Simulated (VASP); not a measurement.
# Which magnetic order does DyB2C2 take?, part 2 of 4

Is DyB2C2 a ferromagnet or an antiferromagnet at this level? The start is a cell from a database of measured crystal structures.

VASP 6.6.1, plane waves and PAW; the level of theory is named at each step.

So far: The starting structure; Magnetic order, 10 atoms, start order ferro.

## Step 2: Magnetic order, 10 atoms, start order ferro (continued)

Level of this step: PBE, DFT+U (Dy f 6 eV), spin-polarised, from parallel moments; plane waves and PAW (Dy, B, C) (VASP).

OUTCAR, selected parts (step 2):

```text
ion  position               nearest neighbor table
   1  0.000  0.000  0.000-   7 2.67   8 2.67   9 2.67  10 2.67   7 2.67   8 2.67   9 2.67  10 2.67
                             3 2.73   4 2.73   5 2.73   6 2.73   3 2.73   4 2.73   5 2.73   6 2.73
   2  0.500  0.500  0.000-   7 2.67   8 2.67   9 2.67  10 2.67   7 2.67   8 2.67   9 2.67  10 2.67
                             3 2.73   4 2.73   5 2.73   6 2.73   3 2.73   4 2.73   5 2.73   6 2.73
   3  0.364  0.864  0.500-   7 1.52   8 1.60  10 1.60   5 2.05   1 2.73   2 2.73   1 2.73   2 2.73

  LATTYP: Found a simple tetragonal cell.
 ALAT       =     5.3420000000
 C/A-ratio  =     0.6630475477

 Subroutine GETGRP returns: Found 16 space group operations
 (whereof  8 operations were pure point group operations)

The static configuration has the point symmetry C_4h.
 The point group associated with its full space group is D_4h.

 Found     60 irreducible k-points:

   k-points           NKPTS =     60   k-points in BZ     NKDIM =     60   number of bands    NBANDS=     46

   dimension x,y,z NGX =    30 NGY =   30 NGZ =   20
   dimension x,y,z NGXF=    60 NGYF=   60 NGZF=   40

   ENCUT  =  480.0 eV  35.28 Ry    5.94 a.u.   9.54  9.54  6.33*2*pi/ulx,y,z

   NELECT =      68.0000    total number of electrons

 k-points in reciprocal lattice and weights: Automatic mesh
   0.00000000  0.00000000  0.00000000       0.003
   0.16666667  0.00000000  0.00000000       0.011
   0.33333333  0.00000000  0.00000000       0.011
   0.50000000  0.00000000  0.00000000       0.006
   0.16666667  0.16666667  0.00000000       0.011
   0.33333333  0.16666667  0.00000000       0.022
   0.50000000  0.16666667  0.00000000       0.011
   0.33333333  0.33333333  0.00000000       0.011
   0.50000000  0.33333333  0.00000000       0.011
[...]
0.50000000  0.33333333  0.50000000       0.011
   0.50000000  0.50000000  0.50000000       0.003

atom =   1  type =  1  l = 3

 onsite density matrix

spin component  1

  0.9989 -0.0000 -0.0002 -0.0000  0.0002  0.0000 -0.0000
 -0.0000  1.0049  0.0000  0.0000 -0.0000  0.0032 -0.0000
 -0.0002  0.0000  0.9993 -0.0000  0.0000  0.0000  0.0002
 -0.0000  0.0000 -0.0000  0.9962 -0.0000 -0.0000  0.0000
  0.0002 -0.0000  0.0000 -0.0000  0.9993  0.0000  0.0002
  0.0000  0.0032  0.0000 -0.0000  0.0000  1.0021 -0.0000
 -0.0000 -0.0000  0.0002  0.0000  0.0002 -0.0000  0.9989

spin component  2

  0.0203  0.0000 -0.0010  0.0000 -0.0003 -0.0000  0.0000
  0.0000  0.3866  0.0000  0.0000 -0.0000 -0.4678 -0.0000
 -0.0010  0.0000  0.0053 -0.0000  0.0000  0.0000 -0.0003
  0.0000  0.0000 -0.0000  0.9909 -0.0000 -0.0000  0.0000
 -0.0003 -0.0000  0.0000 -0.0000  0.0053  0.0000  0.0010
 -0.0000 -0.4678  0.0000 -0.0000  0.0000  0.6346  0.0000
  0.0000 -0.0000 -0.0003  0.0000  0.0010  0.0000  0.0203

 occupancies and eigenvectors

  o =  0.0052  v =  0.0000  0.0000  0.0000  0.0000  0.0000  0.0000  0.0000  0.0692 -0.0000  0.9956  0.0000  0.0613 -0.0000  0.0167      0.0000  0.0000  0.0000  0.0000  0.0000  0.0000  0.0000  0.0000  0.0000  0.0000  0.0000  0.0000  0.0000  0.0000
  o =  0.0052  v =  0.0000  0.0000  0.0000  0.0000  0.0000  0.0000  0.0000 -0.0167 -0.0000  0.0613  0.0000 -0.9956 -0.0000  0.0692      0.0000  0.0000  0.0000  0.0000  0.0000  0.0000  0.0000  0.0000  0.0000  0.0000  0.0000  0.0000  0.0000  0.0000
  o =  0.0204  v =  0.0000  0.0000  0.0000  0.0000  0.0000  0.0000  0.0000 -0.0009  0.0000  0.0210 -0.0000 -0.0681  0.0000 -0.9975      0.0000  0.0000  0.0000  0.0000  0.0000  0.0000  0.0000  0.0000  0.0000  0.0000  0.0000  0.0000  0.0000  0.0000
  o =  0.0204  v =  0.0000  0.0000  0.0000  0.0000  0.0000  0.0000  0.0000  0.9975  0.0000 -0.0681 -0.0000 -0.0210  0.0000 -0.0009      0.0000  0.0000  0.0000  0.0000  0.0000  0.0000  0.0000  0.0000  0.0000  0.0000  0.0000  0.0000  0.0000  0.0000
  o =  0.0267  v =  0.0000  0.0000  0.0000  0.0000  0.0000  0.0000  0.0000  0.0000 -0.7925 -0.0000 -0.0000 -0.0000 -0.6099 -0.0000      0.0000  0.0000  0.0000  0.0000  0.0000  0.0000  0.0000  0.0000  0.0000  0.0000  0.0000  0.0000  0.0000  0.0000
  o =  0.9909  v =  0.0000  0.0000  0.0000  0.0000  0.0000  0.0000  0.0000  0.0000 -0.0000 -0.0000  1.0000  0.0000  0.0000 -0.0000      0.0000  0.0000  0.0000  0.0000  0.0000  0.0000  0.0000  0.0000  0.0000  0.0000  0.0000  0.0000  0.0000  0.0000
  o =  0.9945  v =  0.0000  0.0000  0.0000  0.0000  0.0000  0.0000  0.0000 -0.0000 -0.6099 -0.0000 -0.0000  0.0000  0.7925 -0.0000      0.0000  0.0000  0.0000  0.0000  0.0000  0.0000  0.0000  0.0000  0.0000  0.0000  0.0000  0.0000  0.0000  0.0000
  o =  0.9962  v = -0.0000  0.0000  0.0000 -1.0000  0.0000 -0.0000  0.0000  0.0000  0.0000  0.0000  0.0000  0.0000  0.0000  0.0000      0.0000  0.0000  0.0000  0.0000  0.0000  0.0000  0.0000  0.0000  0.0000  0.0000  0.0000  0.0000  0.0000  0.0000
  o =  0.9987  v = -0.8932 -0.0000 -0.2867 -0.0000  0.3463  0.0000  0.0054  0.0000  0.0000  0.0000  0.0000  0.0000  0.0000  0.0000      0.0000  0.0000  0.0000  0.0000  0.0000  0.0000  0.0000  0.0000  0.0000  0.0000  0.0000  0.0000  0.0000  0.0000
  o =  0.9987  v =  0.0054 -0.0000 -0.3463 -0.0000 -0.2867  0.0000  0.8932  0.0000  0.0000  0.0000  0.0000  0.0000  0.0000  0.0000      0.0000  0.0000  0.0000  0.0000  0.0000  0.0000  0.0000  0.0000  0.0000  0.0000  0.0000  0.0000  0.0000  0.0000
  o =  0.9995  v =  0.4496 -0.0000 -0.5654 -0.0000  0.6915  0.0000 -0.0000  0.0000  0.0000  0.0000  0.0000  0.0000  0.0000  0.0000      0.0000  0.0000  0.0000  0.0000  0.0000  0.0000  0.0000  0.0000  0.0000  0.0000  0.0000  0.0000  0.0000  0.0000
  o =  0.9995  v = -0.0000 -0.0000 -0.6915 -0.0000 -0.5654  0.0000 -0.4496  0.0000  0.0000  0.0000  0.0000  0.0000  0.0000  0.0000      0.0000  0.0000  0.0000  0.0000  0.0000  0.0000  0.0000  0.0000  0.0000  0.0000  0.0000  0.0000  0.0000  0.0000
  o =  1.0000  v = -0.0000 -0.5484  0.0000 -0.0000  0.0000  0.8362  0.0000  0.0000  0.0000  0.0000  0.0000  0.0000  0.0000  0.0000      0.0000  0.0000  0.0000  0.0000  0.0000  0.0000  0.0000  0.0000  0.0000  0.0000  0.0000  0.0000  0.0000  0.0000
  o =  1.0070  v =  0.0000  0.8362 -0.0000 -0.0000 -0.0000  0.5484  0.0000  0.0000  0.0000  0.0000  0.0000  0.0000  0.0000  0.0000      0.0000  0.0000  0.0000  0.0000  0.0000  0.0000  0.0000  0.0000  0.0000  0.0000  0.0000  0.0000  0.0000  0.0000

atom =   2  type =  1  l = 3

 onsite density matrix

spin component  1

  0.9989 -0.0000 -0.0002  0.0000 -0.0002 -0.0000  0.0000
 -0.0000  1.0049  0.0000 -0.0000  0.0000 -0.0032 -0.0000
 -0.0002  0.0000  0.9993 -0.0000  0.0000 -0.0000 -0.0002
  0.0000 -0.0000 -0.0000  0.9962 -0.0000 -0.0000 -0.0000
 -0.0002  0.0000  0.0000 -0.0000  0.9993 -0.0000  0.0002
[...]
o =  0.9987  v =  0.7377 -0.0000  0.4313  0.0000  0.1270 -0.0000  0.5036  0.0000  0.0000  0.0000  0.0000  0.0000  0.0000  0.0000      0.0000  0.0000  0.0000  0.0000  0.0000  0.0000  0.0000  0.0000  0.0000  0.0000  0.0000  0.0000  0.0000  0.0000
  o =  0.9987  v =  0.5036 -0.0000 -0.1270 -0.0000  0.4313  0.0000 -0.7377  0.0000  0.0000  0.0000  0.0000  0.0000  0.0000  0.0000      0.0000  0.0000  0.0000  0.0000  0.0000  0.0000  0.0000  0.0000  0.0000  0.0000  0.0000  0.0000  0.0000  0.0000
  o =  0.9995  v =  0.0538  0.0000  0.6189  0.0000 -0.6441  0.0000 -0.4463  0.0000  0.0000  0.0000  0.0000  0.0000  0.0000  0.0000      0.0000  0.0000  0.0000  0.0000  0.0000  0.0000  0.0000  0.0000  0.0000  0.0000  0.0000  0.0000  0.0000  0.0000
  o =  0.9995  v = -0.4463 -0.0000  0.6441  0.0000  0.6189 -0.0000 -0.0538  0.0000  0.0000  0.0000  0.0000  0.0000  0.0000  0.0000      0.0000  0.0000  0.0000  0.0000  0.0000  0.0000  0.0000  0.0000  0.0000  0.0000  0.0000  0.0000  0.0000  0.0000
  o =  1.0000  v =  0.0000 -0.5484 -0.0000  0.0000 -0.0000 -0.8362 -0.0000  0.0000  0.0000  0.0000  0.0000  0.0000  0.0000  0.0000      0.0000  0.0000  0.0000  0.0000  0.0000  0.0000  0.0000  0.0000  0.0000  0.0000  0.0000  0.0000  0.0000  0.0000
  o =  1.0070  v =  0.0000 -0.8362  0.0000 -0.0000 -0.0000  0.5484  0.0000  0.0000  0.0000  0.0000  0.0000  0.0000  0.0000  0.0000      0.0000  0.0000  0.0000  0.0000  0.0000  0.0000  0.0000  0.0000  0.0000  0.0000  0.0000  0.0000  0.0000  0.0000

 average (electrostatic) potential at core
       1 -37.7361       2 -37.7361       3 -26.7216       4 -26.7216       5 -26.7216
       6 -26.7216       7 -48.4622       8 -48.4622       9 -48.4622      10 -48.4622

 E-fermi :   6.2693

 spin component 1
 k-point     1 :       0.0000    0.0000    0.0000
  band No.  band energies     occupation
    ...
     35       3.5144      1.00000
     36       4.2052      1.00000
     37       4.2052      1.00000
     38       4.4196      1.00000
     39       5.1971      0.99921
     40       7.0180      0.00675
     41       7.8795      0.00002
     42       7.8795      0.00002
     43       7.9159      0.00002
     44       8.5729      0.00000
    ...

 k-point     2 :       0.1667    0.0000    0.0000
  band No.  band energies     occupation
    ...
     35       3.1340      1.00000
     36       3.8588      1.00000
     37       3.8892      1.00000
     38       4.8777      0.99991
     39       5.3220      0.99819
     40       6.8297      0.02330
     41       7.3693      0.00065
     42       8.1131      0.00000
     43       8.5591      0.00000
     44       8.8591      0.00000
    ...

 k-point     3 :       0.3333    0.0000    0.0000
  band No.  band energies     occupation
    ...
     35       3.1849      1.00000
     36       3.2235      1.00000
     37       3.4788      1.00000
     38       4.8048      0.99994
     39       5.7738      0.96454
     40       7.0975      0.00399
     41       7.5828      0.00016
     42       8.2137      0.00000
     43       8.6120      0.00000
     44       8.7104      0.00000
    ...

 k-point     4 :       0.5000    0.0000    0.0000
  band No.  band energies     occupation
    ...
     34       1.6882      1.00000
     35       2.7897      1.00000
     36       2.7897      1.00000
     37       4.0916      1.00000
     38       4.0916      1.00000
     39       6.5776      0.11352
     40       6.5776      0.11352
     41       8.2856      0.00000
     42       8.2856      0.00000
     43       8.4993      0.00000
    ...

 k-point     5 :       0.1667    0.1667    0.0000
  band No.  band energies     occupation
    ...
     35       3.1451      1.00000
     36       3.2796      1.00000
     37       3.9728      1.00000
     38       5.0678      0.99967
     39       5.3849      0.99726
     40       6.8070      0.02701
     41       7.6025      0.00014
     42       8.0314      0.00001
     43       8.1178      0.00000
     44       8.6029      0.00000
    ...

 k-point     6 :       0.3333    0.1667    0.0000
  band No.  band energies     occupation
    ...
     35       2.6496      1.00000
     36       3.4515      1.00000
     37       3.6760      1.00000
     38       4.8519      0.99992
     39       5.7061      0.97713
     40       7.1597      0.00264
     41       7.4202      0.00047
     42       8.1916      0.00000
     43       8.5867      0.00000
     44       8.7886      0.00000
    ...

  Total        1.1936128      1.1936128      1.2982242      0.0000000     -0.0000000      0.0000000
  in kB       18.9198511     18.9198511     20.5780379      0.0000000     -0.0000000      0.0000000
  external PRESSURE =      19.4725800 kB  Pullay stress =       0.0000000 kB

  energy-cutoff  :      480.00
  volume of cell :      101.08
      direct lattice vectors                 reciprocal lattice vectors
     5.342000000  0.000000000  0.000000000     0.187195807  0.000000000  0.000000000
     0.000000000  5.342000000  0.000000000     0.000000000  0.187195807  0.000000000
     0.000000000  0.000000000  3.542000000     0.000000000  0.000000000  0.282326369

 POSITION                                       TOTAL-FORCE (eV/Angst)
 -----------------------------------------------------------------------------------
      0.00000      0.00000      0.00000        -0.000000     -0.000000      0.000000
      2.67100      2.67100      0.00000        -0.000000     -0.000000      0.000000
      1.94449      4.61549      1.77100         0.054613      0.054613      0.000000
      0.72651      1.94449      1.77100        -0.054613      0.054613      0.000000
      3.39751      0.72651      1.77100        -0.054613     -0.054613     -0.000000
      4.61549      3.39751      1.77100         0.054613     -0.054613     -0.000000
      0.87075      3.54175      1.77100        -0.206021     -0.206021      0.000000
      1.80025      0.87075      1.77100         0.206021     -0.206021      0.000000
      4.47125      1.80025      1.77100         0.206021      0.206021     -0.000000
      3.54175      4.47125      1.77100        -0.206021      0.206021     -0.000000
 -----------------------------------------------------------------------------------
    total drift:                                0.000000      0.000000     -0.000000

  FREE ENERGIE OF THE ION-ELECTRON SYSTEM (eV)
  ---------------------------------------------------
  free  energy   TOTEN  =       -82.2176502667 eV

  energy  without entropy=      -82.0738683778  energy(sigma->0) =      -82.14575932

 total charge
# of ion       s       p       d       f       tot
--------------------------------------------------
    1        2.076   5.867   0.697   9.053  17.694
    2        2.076   5.867   0.697   9.053  17.694
    3        0.702   1.371   0.000   0.000   2.073
    4        0.702   1.371   0.000   0.000   2.073
    5        0.702   1.371   0.000   0.000   2.073
    6        0.702   1.371   0.000   0.000   2.073
    7        0.847   1.704   0.000   0.000   2.551
    8        0.847   1.704   0.000   0.000   2.551
    9        0.847   1.704   0.000   0.000   2.551
   10        0.847   1.704   0.000   0.000   2.551
--------------------------------------------------
tot         10.349  24.035   1.395  18.105  53.884

 magnetization (x)
# of ion       s       p       d       f       tot
--------------------------------------------------
    1        0.003  -0.059   0.058   4.933   4.935
    2        0.003  -0.059   0.058   4.933   4.935
    3       -0.001  -0.000   0.000   0.000  -0.001
    4       -0.001  -0.000   0.000   0.000  -0.001
    5       -0.001  -0.000   0.000   0.000  -0.001
    6       -0.001  -0.000   0.000   0.000  -0.001
    7       -0.001  -0.008   0.000   0.000  -0.009
    8       -0.001  -0.008   0.000   0.000  -0.009
    9       -0.001  -0.008   0.000   0.000  -0.009
   10       -0.001  -0.008   0.000   0.000  -0.009
--------------------------------------------------
tot         -0.002  -0.150   0.117   9.865   9.830

[... 6 further parts left out ...]
```

The magnetic state follows from one typed start and may not be the lowest. DFT+U on an f shell has many metastable occupations, and no search among them was made.

This step gave:

```
electronic cycles                                 : 67
electrons                                         : 68
free energy (TOTEN)                               : -82.2177 eV
energy at zero smearing                           : -82.1458 eV
Fermi energy                                      : 6.269 eV
moment of the cell, from the last line of the log : 10.08 μB
metallic                                          : yes
```

Spin moment in the PAW sphere by atom:

| atom | spin moment in the PAW sphere (μB) |
| --- | --- |
| Dy1 | 4.93 |
| Dy2 | 4.93 |
| B3 | 0.00 |
| B4 | 0.00 |
| B5 | 0.00 |
| B6 | 0.00 |
| C7 | -0.01 |
| C8 | -0.01 |
| C9 | -0.01 |
| C10 | -0.01 |

Force by atom:

| atom | x (eV/Å) | y (eV/Å) | z (eV/Å) | size |
| --- | --- | --- | --- | --- |
| Dy1 | 0.000 | 0.000 | 0.000 | 0.000 |
| Dy2 | 0.000 | 0.000 | 0.000 | 0.000 |
| B3 | 0.055 | 0.055 | 0.000 | 0.077 |
| B4 | -0.055 | 0.055 | 0.000 | 0.077 |
| B5 | -0.055 | -0.055 | 0.000 | 0.077 |
| B6 | 0.055 | -0.055 | 0.000 | 0.077 |
| C7 | -0.206 | -0.206 | 0.000 | 0.291 |
| C8 | 0.206 | -0.206 | 0.000 | 0.291 |
| C9 | 0.206 | 0.206 | 0.000 | 0.291 |
| C10 | -0.206 | 0.206 | 0.000 | 0.291 |

Spin density in the ab plane at fractional z = 0.500, with atoms of B and C within 0.2 Å of it.

Values in units of 1e-3 e/Å³, 15 rows by 15 columns, each cell a mean:
```
 4.0  3.8  2.1 -0.1 -1.6 -0.7  1.1  0.9  0.9  0.3 -3.0 -2.6  0.2  3.0  3.9
 3.3  2.5  1.1 -0.2 -1.0 -0.4  0.4  0.0  0.0 -0.1 -5.5 -4.0 -0.5  1.7  3.0
 0.6 -0.1 -0.6 -0.4 -0.3 -0.3 -1.3 -1.7 -2.8 -5.3 -4.2 -1.7 -0.5  0.3  0.8
-1.7 -3.5 -3.3 -0.8 -0.4 -0.5 -0.9 -1.2 -2.4 -4.1 -1.7 -0.4 -0.4 -0.7 -1.1
-2.1 -4.2 -5.5 -2.8 -1.1  0.0  0.7  0.9  0.4 -0.3 -0.5 -0.4 -0.1 -0.9 -1.6
 0.1  0.7 -2.4 -5.8 -2.2  0.9  2.7  3.5  3.3  2.0  0.4 -0.7 -1.0  0.2  0.5
 0.8  0.8 -1.3 -3.2 -1.2  1.8  3.8  4.0  3.9  3.3  0.9 -1.0 -1.5  0.2  1.1
 0.8  0.8 -0.8 -1.8 -0.4  2.2  3.8  4.3  4.0  3.5  0.7 -1.7 -2.1 -0.1  0.8
 0.7  1.1 -0.5 -1.4 -0.3  1.6  3.4  3.9  3.7  2.7  0.0 -3.5 -4.1  0.2  0.8
-0.9 -0.6 -0.3 -0.4 -0.3  0.4  1.3  2.1  2.0  1.1 -0.5 -3.3 -5.5 -2.9 -1.5
-1.8 -1.4 -0.5 -0.3 -0.5 -1.9 -1.9 -0.8 -0.3 -0.3 -0.4 -0.6 -2.4 -5.7 -3.4
-0.2 -0.1 -0.3 -0.6 -1.0 -5.0 -4.7 -2.4 -1.6 -1.1 -0.2 -0.4 -1.0 -1.9 -1.0
 2.3  1.7  0.4 -1.6 -4.8 -4.4 -1.7 -1.1 -0.7 -0.4 -0.4 -0.5  0.0  0.8  1.8
 3.8  3.5  1.4 -1.5 -4.8 -1.8  1.0  0.7  1.0  0.6 -1.4 -0.9  0.6  2.5  3.9
 4.4  3.9  2.2 -0.5 -2.3 -1.2  0.6  0.8  0.9  0.2 -1.7 -1.3  0.8  3.3  4.0
```
Columns run along a (5.3 Å), rows up along b (5.3 Å). Atoms in or near the plane, at fractional coordinates: B at (0.36, 0.86), B at (0.14, 0.36), B at (0.64, 0.14), B at (0.86, 0.64), C at (0.16, 0.66), C at (0.34, 0.16), C at (0.84, 0.34), C at (0.66, 0.84).

Valence density in the ab plane at fractional z = 0.500, with atoms of B and C within 0.2 Å of it. It is the smooth field of the valence electrons, not physical close to the nuclei.

Values in e/Å³, 15 rows by 15 columns, each cell a mean:
```
0.1 0.1 0.2 0.4 0.7 0.9 0.8 0.7 0.9 1.3 1.5 0.9 0.4 0.2 0.1
0.2 0.2 0.3 0.5 0.7 0.5 0.7 1.0 1.3 1.7 1.7 1.3 0.6 0.3 0.2
0.3 0.5 0.7 1.0 1.1 0.7 0.7 1.0 1.4 1.7 1.7 1.6 0.9 0.4 0.3
0.7 1.1 1.5 1.7 1.3 0.8 0.6 0.6 0.9 1.3 1.6 1.5 1.1 0.7 0.6
1.2 1.7 1.6 1.8 1.3 0.6 0.3 0.3 0.4 0.6 0.8 1.0 0.9 0.6 0.9
1.1 1.6 1.7 1.6 0.9 0.4 0.2 0.1 0.2 0.2 0.4 0.6 0.6 0.5 0.8
0.7 1.1 1.4 1.2 0.6 0.2 0.1 0.1 0.1 0.1 0.3 0.6 0.9 0.9 0.7
0.6 0.8 1.0 0.9 0.5 0.2 0.1 0.1 0.1 0.1 0.3 0.7 1.2 1.1 0.7
0.8 0.7 0.7 0.7 0.5 0.2 0.1 0.1 0.1 0.2 0.5 1.1 1.7 1.6 1.1
1.1 0.7 0.5 0.8 0.7 0.5 0.3 0.2 0.2 0.3 0.7 1.5 1.6 1.7 1.5
0.8 0.7 0.8 1.2 1.4 1.1 0.8 0.5 0.4 0.5 1.0 1.6 1.8 1.6 1.2
0.4 0.4 0.7 1.3 1.8 1.7 1.5 1.0 0.8 0.7 1.0 1.3 1.2 0.9 0.6
0.2 0.2 0.5 1.0 1.7 1.6 1.7 1.2 0.9 0.5 0.7 0.8 0.6 0.4 0.3
0.1 0.1 0.3 0.7 1.4 1.7 1.3 0.9 0.8 0.7 0.7 0.6 0.3 0.2 0.1
0.1 0.1 0.2 0.5 1.0 1.2 0.9 0.6 0.7 1.0 1.0 0.6 0.3 0.1 0.1
```
Columns run along a (5.3 Å), rows up along b (5.3 Å). Atoms in or near the plane, at fractional coordinates: B at (0.36, 0.86), B at (0.14, 0.36), B at (0.64, 0.14), B at (0.86, 0.64), C at (0.16, 0.66), C at (0.34, 0.16), C at (0.84, 0.34), C at (0.66, 0.84).

The largest moment at the end is 4.93 μB, and the moments of the cell sum to 10.08 μB.

Wall times in the study that this comes from, which may hold more runs than are used here (VASP, SCF, PBE+U, spin-polarised, DyB2C2, cutoff 480 eV), all on 4 MPI ranks of Intel Xeon 6975P-C (Granite Rapids), shared host:

| atoms | k-mesh | wall time |
| --- | --- | --- |
| 10 | 6×6×10 | 3.9 min |
| 20 | 6×6×5 | 17 min |

(Part 2 of 4 ends here.)

[Lines on the potential files, build, host, timing and source positions are cut from VASP's logs without a mark.]

[Logs are printed without paths, hosts, clocks, repeated set-up lines and the standing remarks that a program may print on its own settings, such as how far it seeks lower states.]

[Hosts, paths, dates, database ids (printed as entryN), source tags and the programs' standing remarks are cut or masked in the printed files.]

[Runs that stopped without an error message from VASP are left out.]

[In band tables of VASP the shares of atoms and orbitals are scaled to a sum of 1 inside the atoms' spheres.]
